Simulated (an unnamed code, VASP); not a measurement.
**Ca2Ge in two plane-wave programs**

Wanted: the spread between two codes on one cell, functional and k mesh. The cell is taken from a series of VASP runs on this material, whose earlier steps may have relaxed, scaled or displaced it; both programs get it as it stands.

Main program and level: unnamed code; plane waves, with VASP 6.6.1 beside it; band structure at LDA, spin-orbit coupling and single point at LDA, spin-orbit coupling.

## Step 1: The starting structure

Symmetry: Fm-3m, No. 225, cubic system. Conventional cell: a = 7.187 Å, b = 7.187 Å, c = 7.187 Å, α = 90.00°, β = 90.00°, γ = 90.00°. Nearest to Ca lie 4 Ge at 3.11 Å. Nearest to Ge lie 8 Ca at 3.11 Å. Farther neighbours are not listed.

## Step 2: unnamed code: band structure, LDA, spin-orbit coupling

The unnamed code runs on its fully relativistic PAW (standard-fr) files.

The same path points are solved in both programs, so levels can be compared one by one.

input.yaml reads:

```yaml
crystal:
  lattice:
    - [0.0, 3.593705, 3.593705]
    - [3.593705, 0.0, 3.593705]
    - [3.593705, 3.593705, 0.0]
  atoms:
    - { symbol: Ca, position: [0.75, 0.75, 0.75] }
    - { symbol: Ca, position: [0.25, 0.25, 0.25] }
    - { symbol: Ge, position: [0.0, 0.0, 0.0] }
hamiltonian:
  xc: lda
  pseudopotentials: { kind: paw_fr }
magnetization:
  noncollinear: true
  spin_orbit: true
kpoints:
  mp_grid: { grid: [8, 8, 8] }
  band_path:
    path:
      - [0.0, 0.0, 0.0]
      - [0.16667, 0.0, 0.16667]
      - [0.33333, 0.0, 0.33333]
      - [0.5, 0.0, 0.5]
      - [0.5, 0.08333, 0.58333]
      - [0.5, 0.18333, 0.68333]
      - [0.5, 0.25, 0.75]
      - [0.45, 0.3, 0.75]
      - [0.40833, 0.34167, 0.75]
      - [0.35, 0.35, 0.7]
      - [0.225, 0.225, 0.45]
      - [0.075, 0.075, 0.15]
      - [0.03333, 0.03333, 0.03333]
      - [0.23333, 0.23333, 0.23333]
      - [0.4, 0.4, 0.4]
      - [0.51667, 0.46667, 0.51667]
      - [0.55833, 0.38333, 0.55833]
      - [0.60833, 0.28333, 0.60833]
      - [0.60833, 0.25, 0.64167]
      - [0.55833, 0.25, 0.69167]
      - [0.51667, 0.25, 0.73333]
      - [0.5, 0.3, 0.7]
      - [0.5, 0.38333, 0.61667]
      - [0.5, 0.48333, 0.51667]
      - [0.475, 0.475, 0.55]
      - [0.425, 0.425, 0.65]
      - [0.38333, 0.38333, 0.73333]
      - [0.59167, 0.18333, 0.59167]
      - [0.55, 0.1, 0.55]
      - [0.5, 0.0, 0.5]
    npoints: 1
scf:
  occupations: { method: gaussian, width: 0.02 }
  n_extra_bands: 14
output:
  forces: true
  stress: true
  eigenvalues: true
  write_density: true
  write_potential: true
  elf: true
  volumetric_format: npy
```

Command:

```
$ dft run input.yaml --threads 2 --pin off --max-ram 4608MiB --backend cpu --events-out ev --progress --plain --runs-dir out
```

Numbers of over 12 decimals in the logs are rounded to 6 here.

The program printed:

```text
scf.n_extra_bands = 14 over 34 filled bands (N_el = 34.0): the run solves 48 bands
Engine: dft, x86_64-unknown-linux-gnu
Pseudopotentials: kind: paw_fr
Pseudopotential: Ca, paw_fr, valence charge 10, recommended cutoff 420 eV (normal), Ca.paw#standard-fr
Pseudopotential: Ge, paw_fr, valence charge 14, recommended cutoff 420 eV (normal), Ge.paw#standard-fr
Functional definition: SPW92
  exchange = slater_x
  correlation = pw_c
non-collinear run that drives no moment, with spin-orbit: no starting moment large enough to seed its density (crystal.atoms[].spin), no starting occupations that ask for one, no magnetisation constraint and no magnetic field, so the semilocal B_xc is pinned to zero
Crystal: 3 atoms, lattice volume = 92.823 Å³
Basis set: ecut = 420 eV, 1837 PW (Γ)
Bands: 48, of which v1, the nominal top of the filled ones, is band 34 counted from 1 (33 counted from 0)
Symmetry: 48 space group operations + 48 with time reversal
Magnetic group: BNS 225.117 (UNI 1619), of the structure as read, at distance tolerance 4.5e-5 Å
k-points: 29 of 512
Projection manifold: j_resolved (fully-relativistic pseudo-atomic orbitals)
Non-local potential: Ca, projectors of the file, l = 0: 3, l = 1: 4, l = 2: 4
Non-local potential: Ge, projectors of the file, l = 0: 2, l = 1: 4, l = 2: 6, l = 3: 2
PAW form: soft (Blöchl's): semilocal exchange-correlation on the pseudo side does not see the compensation charge
PAW frozen core: Ca, regenerated for the run's functional, and the local potential with it (the file was generated under x = pbe(κ = 0.804, μ = 0.219515), c = pbe(β = 0.066725))
PAW frozen core: Ge, regenerated for the run's functional, and the local potential with it (the file was generated under x = pbe(κ = 0.804, μ = 0.219515), c = pbe(β = 0.066725))
PAW one-centre angular grid: Ca, 110 points (default); XC on 64 Gauss nodes
PAW one-centre angular grid: Ge, 590 points (default); XC on 64 Gauss nodes
Initial density: superposition of atomic densities (chi_scale 0.1, normalization cell, long waves kept (reshape's long-wave potential 0.00 eV rms))
Initial wavefunctions: pseudopotential atomic-orbital guess
Functional: x = slater, c = lda
SCF iter   1: F=—  HF=-7763.700006 eV  |F-HF|=—  |Δ(HF+E_count)|=         —  Δρ=3.85e-2  dr2=1.70e0  dr2_m=0.00e0 (ungated)  ethr=3.10e-3  |M|=0.00e0 ∫|m|=0.00e0 μB  |m|>n=0.0e0 m-floor=0.0e0 τ_xc=0.0e0  β_m=0.30  ⟨swp⟩=9.3  Hψ=3747  notcnv=0  defer=24
preconditioner: auto → none  [insulator: Δε(μ)=0.489 eV  Ē_g=4.916 eV  σ=0.020 eV  W_gap=1.00  n_scr=14 (ndim 8)  ℏωp=10.9 eV  f_vac=0.000  D(μ)=0.00/eV (n_scr^D=0)  ε∞_Penn≈5.9]
SCF iter   2: F=—  HF=-7763.135733 eV  |F-HF|=—  |Δ(HF+E_count)|=   5.64e-1  Δρ=1.88e-2  dr2=4.02e-1  dr2_m=0.00e0 (ungated)  ethr=3.10e-3  |M|=0.00e0 ∫|m|=0.00e0 μB  |m|>n=0.0e0 m-floor=0.0e0 τ_xc=0.0e0  β_m=0.40  ⟨swp⟩=2.7  Hψ=1207  notcnv=0  defer=236
SCF iter   3: F=—  HF=-7763.016462 eV  |F-HF|=—  |Δ(HF+E_count)|=   1.19e-1  Δρ=7.24e-3  dr2=4.89e-2  dr2_m=0.00e0 (ungated)  ethr=1.18e-3  |M|=0.00e0 ∫|m|=0.00e0 μB  |m|>n=0.0e0 m-floor=0.0e0 τ_xc=0.0e0  β_m=0.48  ⟨swp⟩=3.0  Hψ=1099  notcnv=0  defer=236
SCF iter   4: F=—  HF=-7763.008250 eV  |F-HF|=—  |Δ(HF+E_count)|=   8.21e-3  Δρ=1.59e-3  dr2=9.84e-4  dr2_m=0.00e0 (ungated)  ethr=1.44e-4  |M|=0.00e0 ∫|m|=0.00e0 μB  |m|>n=0.0e0 m-floor=0.0e0 τ_xc=0.0e0  β_m=0.59  ⟨swp⟩=2.3  Hψ=1108  notcnv=0  defer=236
SCF iter   5: F=—  HF=-7763.009202 eV  |F-HF|=—  |Δ(HF+E_count)|=   9.52e-4  Δρ=3.20e-4  dr2=3.62e-5  dr2_m=0.00e0 (ungated)  ethr=2.89e-6  |M|=0.00e0 ∫|m|=0.00e0 μB  |m|>n=0.0e0 m-floor=0.0e0 τ_xc=0.0e0  β_m=0.79  ⟨swp⟩=2.0  Hψ=1095  notcnv=0  defer=236
SCF iter   6: F=—  HF=-7763.009205 eV  |F-HF|=—  |Δ(HF+E_count)|=   2.91e-6  Δρ=3.92e-5  dr2=2.15e-6  dr2_m=0.00e0 (ungated)  ethr=1.07e-7  |M|=0.00e0 ∫|m|=0.00e0 μB  |m|>n=0.0e0 m-floor=0.0e0 τ_xc=0.0e0  β_m=0.66  ⟨swp⟩=2.0  Hψ=1092  notcnv=0  defer=236
SCF iter   7: F=-7763.009204 eV  HF=-7763.009204 eV  |F-HF|=5.98e-8  |Δ(HF+E_count)|=   1.03e-6  Δρ=5.72e-6  dr2=4.27e-8  dr2_m=0.00e0 (ungated)  ethr=2.94e-10  |M|=0.00e0 ∫|m|=0.00e0 μB  |m|>n=0.0e0 m-floor=0.0e0 τ_xc=0.0e0  ⟨swp⟩=14.3  Hψ=5258  notcnv=0
SCF 1 converged in 7 iterations: F = -7763.009204 eV  dr2 = 4.27e-8
  greatest PAW one-centre occupation: 0.998 electrons in one spin orbital (limit 2), on the Ge atom at site 2 (counted from 0), in its partial waves of l = 2
NSCF: frozen V_eff on 30 k-points
SCF converged after 7 iterations
Magnetization: |M| = 0.0000 μB,  M = (+0.0000, +0.0000, +0.0000) μB
Absolute magnetization: 0.0000 μB (∫|m|)
  site 0: m = (+0.0000, +0.0000, +0.0000) μB, |m| = 0.0000 μB  (R = 1.28 Å)
  site 1: m = (+0.0000, +0.0000, +0.0000) μB, |m| = 0.0000 μB  (R = 1.28 Å)
  site 2: m = (+0.0000, +0.0000, +0.0000) μB, |m| = 0.0000 μB  (R = 1.28 Å)
Free energy (F): -7763.009204 eV
Harris-Foulkes:  -7763.009204 eV  (|F-HF|=5.98e-8)
Internal energy: -7763.009204 eV  (E = F + TS)
E sigma→0 (E₀):  -7763.009204 eV
Fermi energy:    5.832137 eV
--- Per-component energies (eV) ---
  E_band       = -476.212159
  E_kinetic    = 665.646955
  E_local      = -4317.186706  (includes V_loc(G=0)·N_el)
  E_nonlocal   = 555.249537
  E_hartree    = 1736.566399
  E_xc         = -344.910365
  E_vxc        = -404.174726  (∫ρ·V_xc dr)
  E_paw        = -3573.933641  (= ΣΔE_a)
  E_vpaw       = -448.880645  (= ΣTr[D̂ρ^β])
  E_aug_tail   = 0.000331  (compensation charges beyond the density's cutoff)
  E_ewald      = -2486.923642
  E_core_change = 2.481928  (= ΣΔE_core)
  E_smearing   = -0.000000  (= −TS)
  E_closure    = 0.000000  (closes the sum)
  Σ components = -7763.009204   (vs F -7763.009204, Δ=0.00e0)
--- Forces (eV/Å), atoms counted from 1 ---
  atom   1  Ca     0.00000000    -0.00000000    -0.00000000
  atom   2  Ca    -0.00000000     0.00000000     0.00000000
  atom   3  Ge     0.00000000    -0.00000000    -0.00000000
  max |Σ_I F_I| component: 2.78e-17 eV/Å
--- Stress (GPa, compression-positive) ---
       -2.618853       0.000000       0.000000
       -0.000000      -2.618853      -0.000000
        0.000000       0.000000      -2.618853
  P = ⅓ Tr σ = -2.6189 GPa (-26.189 kbar)
--- Band table (eV; the first three rows and the last of 29) ---
  k-point 0: bands = [... 30 lower, 5.1826, 5.1826, 5.1826, 5.1826, 6.7107, 6.7107, 7.3565, 7.3565, ... 10 higher]
  k-point 1: bands = [... 30 lower, 5.1582, 5.1582, 5.2295, 5.2295, 7.3336, 7.3336, 7.4005, 7.4005, ... 10 higher]
  k-point 2: bands = [... 30 lower, 5.2644, 5.2644, 5.3451, 5.3451, 7.5438, 7.5438, 7.5459, 7.5459, ... 10 higher]
  k-point 28: bands = [... 30 lower, 4.3311, 4.3311, 5.2299, 5.2299, 6.6685, 6.6685, 8.0579, 8.0579, ... 10 higher]
```

The job ended after 14 s (2 threads of Intel Xeon at 2.60GHz (Ice Lake), shared host; peak memory 0.65 GiB; 27 s of CPU time).

## Step 3: VASP: band structure, LDA, spin-orbit coupling

The same cell, functional (in two slightly different forms), mesh and smearing now go to VASP, with its own data sets and cutoff.

Lines of VASP's logs that name or quote its potential files are left out.

INCAR reads:

```
SYSTEM = Ca2Ge
PREC = Accurate
ENCUT = 410
EDIFF = 1E-06
NELM = 100
ISMEAR = 0
SIGMA = 0.02
LREAL = .FALSE.
ALGO = Normal
GGA = CA
LNONCOLLINEAR = .TRUE.
MAGMOM = 0 0 0 0 0 0 0 0 0
NBANDS = 46
GGA_COMPAT = .FALSE.
LASPH = .TRUE.
LSORBIT = .TRUE.
LORBIT = 11
LWAVE = .FALSE.
LCHARG = .FALSE.
KPAR = 4
ISIF = 2
```

POSCAR reads:

```
Ca2Ge
1.0
    0.0000000000      3.5937050000      3.5937050000
    3.5937050000      0.0000000000      3.5937050000
    3.5937050000      3.5937050000      0.0000000000
Ca Ge
2 1
Direct
    0.7500000000      0.7500000000      0.7500000000
    0.2500000000      0.2500000000      0.2500000000
    0.0000000000      0.0000000000      0.0000000000
```

KPOINTS reads:

```
Automatic mesh
0
Gamma
8 8 8
0 0 0
```

KPOINTS_OPT reads:

```
Line mode
16
Line-mode
Reciprocal
  0.00000000   0.00000000   0.00000000 GAMMA
  0.50000000   0.00000000   0.50000000 X

  0.50000000   0.00000000   0.50000000 X
  0.50000000   0.25000000   0.75000000 W

  0.50000000   0.25000000   0.75000000 W
  0.37500000   0.37500000   0.75000000 K

  0.37500000   0.37500000   0.75000000 K
  0.00000000   0.00000000   0.00000000 GAMMA

  0.00000000   0.00000000   0.00000000 GAMMA
  0.50000000   0.50000000   0.50000000 L

  0.50000000   0.50000000   0.50000000 L
  0.62500000   0.25000000   0.62500000 U

  0.62500000   0.25000000   0.62500000 U
  0.50000000   0.25000000   0.75000000 W

  0.50000000   0.25000000   0.75000000 W
  0.50000000   0.50000000   0.50000000 L

  0.50000000   0.50000000   0.50000000 L
  0.37500000   0.37500000   0.75000000 K

  0.62500000   0.25000000   0.62500000 U
  0.50000000   0.00000000   0.50000000 X
```

Potentials, in the order of the species: Ca_sv and Ge_d (LDA family, release 64).

Command:

```
$ mpirun -np 4 vasp_ncl
```

The program printed:

```text
[banner, memory and clock lines left out]
running    4 mpi-ranks, on    1 nodes
 distrk:  each k-point on    1 cores,    4 groups
 distr:  one band on    1 cores,    1 groups

 POSCAR found type information on POSCAR CaGe
 POSCAR found :  2 types and       3 ions
 LDA part: xc-table for (Slater(with rela. corr.)+CA(PZ))
 , standard interpolation
 POSCAR, INCAR and KPOINTS ok, starting setup
 FFT: planning ... GRIDC
 FFT: planning ... GRID_SOFT
 FFT: planning ... GRID
 WAVECAR not read
 entering main loop
       N       E                     dE             d eps       ncg     rms          rms(c)
DAV:   1     0.365049430030E+03    0.36505E+03   -0.14648E+04  3210   0.202E+03
DAV:   2     0.417681530635E+02   -0.32328E+03   -0.31385E+03  2676   0.702E+02
DAV:   3    -0.592382170383E+01   -0.47692E+02   -0.47121E+02  3130   0.175E+02
DAV:   4    -0.120077412132E+02   -0.60839E+01   -0.60533E+01  4408   0.583E+01
DAV:   5    -0.122484528929E+02   -0.24071E+00   -0.24046E+00  4116   0.109E+01    0.578E+00
DAV:   6    -0.116552511728E+02    0.59320E+00   -0.13707E+00  4072   0.574E+00    0.293E+00
DAV:   7    -0.115493926451E+02    0.10586E+00   -0.45012E-01  3600   0.351E+00    0.792E-01
DAV:   8    -0.115454540659E+02    0.39386E-02   -0.74808E-02  3786   0.372E+00    0.271E-01
DAV:   9    -0.115448576442E+02    0.59642E-03   -0.68073E-03  3866   0.793E-01    0.127E-01
DAV:  10    -0.115448409979E+02    0.16646E-04   -0.18029E-03  3930   0.516E-01    0.802E-02
DAV:  11    -0.115448360241E+02    0.49738E-05   -0.78839E-04  3610   0.260E-01    0.222E-02
DAV:  12    -0.115448145578E+02    0.21466E-04   -0.18219E-04  3616   0.761E-02    0.857E-03
DAV:  13    -0.115448143272E+02    0.23059E-06   -0.92578E-06  3322   0.232E-02
   1 F= -.11544814E+02 E0= -.11544814E+02  d E =-.193595E-14  mag=    -0.0000    -0.0000     0.0000
 Start KPOINTS_OPT (optional k-point list driver)
k-point batch [1-29\160]
       N       E                     dE             ncg
DAV:   1    -0.655518996055E+04   -0.23367E+05     3216
DAV:   2    -0.157592035163E+05   -0.92040E+04     2684
DAV:   3    -0.171048684131E+05   -0.13457E+04     3324
DAV:   4    -0.172598114242E+05   -0.15494E+03     4344
DAV:   5    -0.172674233904E+05   -0.76120E+01     4114
DAV:   6    -0.172678966747E+05   -0.47328E+00     4520
DAV:   7    -0.172679029846E+05   -0.63100E-02     3822
DAV:   8    -0.172679033872E+05   -0.40260E-03     4280
DAV:   9    -0.172679034050E+05   -0.17790E-04     3132
DAV:  10    -0.172679034063E+05   -0.12411E-05     2656
DAV:  11    -0.172679034065E+05   -0.18877E-06     1904
[...]
k-point batch [146-160\160]
       N       E                     dE             ncg
DAV:   1     0.742433800805E+04   -0.15922E+05     1684
DAV:   2     0.266749403791E+04   -0.47568E+04     1404
DAV:   3     0.198058315850E+04   -0.68691E+03     1676
DAV:   4     0.189535864918E+04   -0.85225E+02     2280
DAV:   5     0.189084026716E+04   -0.45184E+01     2182
DAV:   6     0.189056357447E+04   -0.27669E+00     2360
DAV:   7     0.189055978470E+04   -0.37898E-02     1918
DAV:   8     0.189055953134E+04   -0.25336E-03     2192
DAV:   9     0.189055951900E+04   -0.12336E-04     1722
DAV:  10     0.189055951821E+04   -0.79191E-06     1456
```

Parts of OUTCAR (step 3):

```text
ion  position               nearest neighbor table
   1  0.750  0.750  0.750-
   2  0.250  0.250  0.250-
   3  0.000  0.000  0.000-

  LATTYP: Found a face centered cubic cell.
 ALAT       =     7.1874100000

 Subroutine GETGRP returns: Found 48 space group operations
 (whereof 48 operations were pure point group operations)

The static configuration has the point symmetry O_h .

 Found     29 irreducible k-points:

   k-points           NKPTS =     29   k-points in BZ     NKDIM =     29   number of bands    NBANDS=     46

   dimension x,y,z NGX =    36 NGY =   36 NGZ =   36
   dimension x,y,z NGXF=    72 NGYF=   72 NGZF=   72

   ENCUT  =  410.0 eV  30.13 Ry    5.49 a.u.   8.39  8.39  8.39*2*pi/ulx,y,z

   NELECT =      34.0000    total number of electrons

 k-points in reciprocal lattice and weights: Automatic mesh
   0.00000000  0.00000000  0.00000000       0.002
   0.12500000  0.00000000  0.00000000       0.016
   0.25000000  0.00000000  0.00000000       0.016
   0.37500000  0.00000000  0.00000000       0.016
   0.50000000  0.00000000  0.00000000       0.008
   0.12500000  0.12500000  0.00000000       0.012
   0.25000000  0.12500000  0.00000000       0.047
   0.37500000  0.12500000  0.00000000       0.047
   0.50000000  0.12500000  0.00000000       0.047
[...]
-0.37500000  0.50000000  0.12500000       0.023
  -0.25000000  0.50000000  0.25000000       0.012

 average (electrostatic) potential at core
       1 -47.1872       2 -47.1872       3 -75.9762

 E-fermi :   2.1342

 k-point     1 :       0.0000    0.0000    0.0000
  band No.  band energies     occupation
    ...
     30       1.5279      1.00000
     31       1.6364      1.00000
     32       1.6364      1.00000
     33       1.6364      1.00000
     34       1.6364      1.00000
     35       3.1857      0.00000
     36       3.1857      0.00000
     37       3.8116      0.00000
     38       3.8116      0.00000
     39       3.8116      0.00000
    ...

 k-point     2 :       0.1250    0.0000    0.0000
  band No.  band energies     occupation
    ...
     30       1.1733      1.00000
     31       1.6134      1.00000
     32       1.6134      1.00000
     33       1.6838      1.00000
     34       1.6838      1.00000
     35       3.8060      0.00000
     36       3.8060      0.00000
     37       3.8561      0.00000
     38       3.8561      0.00000
     39       3.8567      0.00000
    ...

 k-point     3 :       0.2500    0.0000    0.0000
  band No.  band energies     occupation
    ...
     30       0.5917      1.00000
     31       1.7209      1.00000
     32       1.7209      1.00000
     33       1.8008      1.00000
     34       1.8008      1.00000
     35       4.0005      0.00000
     36       4.0005      0.00000
     37       4.0028      0.00000
     38       4.0028      0.00000
     39       4.7039      0.00000
    ...

  Total       -1.5387175     -1.5387175     -1.5387175      0.0000000      0.0000000     -0.0000000
  in kB      -26.5590293    -26.5590293    -26.5590293      0.0000000      0.0000000     -0.0000000
  external PRESSURE =     -26.5590293 kB  Pullay stress =       0.0000000 kB

  energy-cutoff  :      410.00
  volume of cell :       92.82
      direct lattice vectors                 reciprocal lattice vectors
     0.000000000  3.593705000  3.593705000    -0.139132177  0.139132177  0.139132177
     3.593705000  0.000000000  3.593705000     0.139132177 -0.139132177  0.139132177
     3.593705000  3.593705000  0.000000000     0.139132177  0.139132177 -0.139132177

 POSITION                                       TOTAL-FORCE (eV/Angst)
 -----------------------------------------------------------------------------------
      5.39056      5.39056      5.39056        -0.000000      0.000000      0.000000
      1.79685      1.79685      1.79685         0.000000     -0.000000     -0.000000
      0.00000      0.00000      0.00000        -0.000000      0.000000      0.000000
 -----------------------------------------------------------------------------------
    total drift:                                0.000000      0.000000      0.000000

  FREE ENERGIE OF THE ION-ELECTRON SYSTEM (eV)
  ---------------------------------------------------
  free  energy   TOTEN  =       -11.5448143272 eV

  energy  without entropy=      -11.5448143272  energy(sigma->0) =      -11.54481433

 Spin-Orbit-Coupling matrix elements
 Ion:    1  E_soc:     -0.0063032
 Ion:    2  E_soc:     -0.0063032
 Ion:    3  E_soc:     -0.0198000

 total charge
# of ion       s       p       d       tot
------------------------------------------
    1        2.061   5.838   0.230   8.130
    2        2.061   5.838   0.230   8.130
    3        1.134   1.284   9.952  12.370
--------------------------------------------------
tot          5.257  12.961  10.412  28.630

 magnetization (x)
# of ion       s       p       d       tot
------------------------------------------
    1        0.000   0.000   0.000   0.000
    2        0.000   0.000   0.000   0.000
    3        0.000   0.000   0.000   0.000
--------------------------------------------------
tot          0.000   0.000   0.000   0.000

 magnetization (y)
# of ion       s       p       d       tot
------------------------------------------
    1        0.000   0.000   0.000   0.000
    2        0.000   0.000   0.000   0.000
    3        0.000   0.000   0.000   0.000
--------------------------------------------------
tot          0.000   0.000   0.000   0.000

 magnetization (z)
# of ion       s       p       d       tot
------------------------------------------
    1        0.000   0.000   0.000   0.000
    2        0.000   0.000   0.000   0.000
    3        0.000  -0.000   0.000  -0.000
--------------------------------------------------
tot          0.000   0.000   0.000   0.000

[... 3 further parts left out ...]
```

The run ends at a pressure of -2.66 GPa.

(Continued in part 2 of 2.)

[Lines on the potential files, build, host, timing and source positions are cut from VASP's logs without a mark.]

[Logs are printed without paths, hosts, clocks, repeated set-up lines and the standing remarks that a program may print on its own settings, such as how far it seeks lower states.]

[Hosts, paths, dates, database ids (printed as entryN), source tags and the programs' standing remarks are cut or masked in the printed files.]
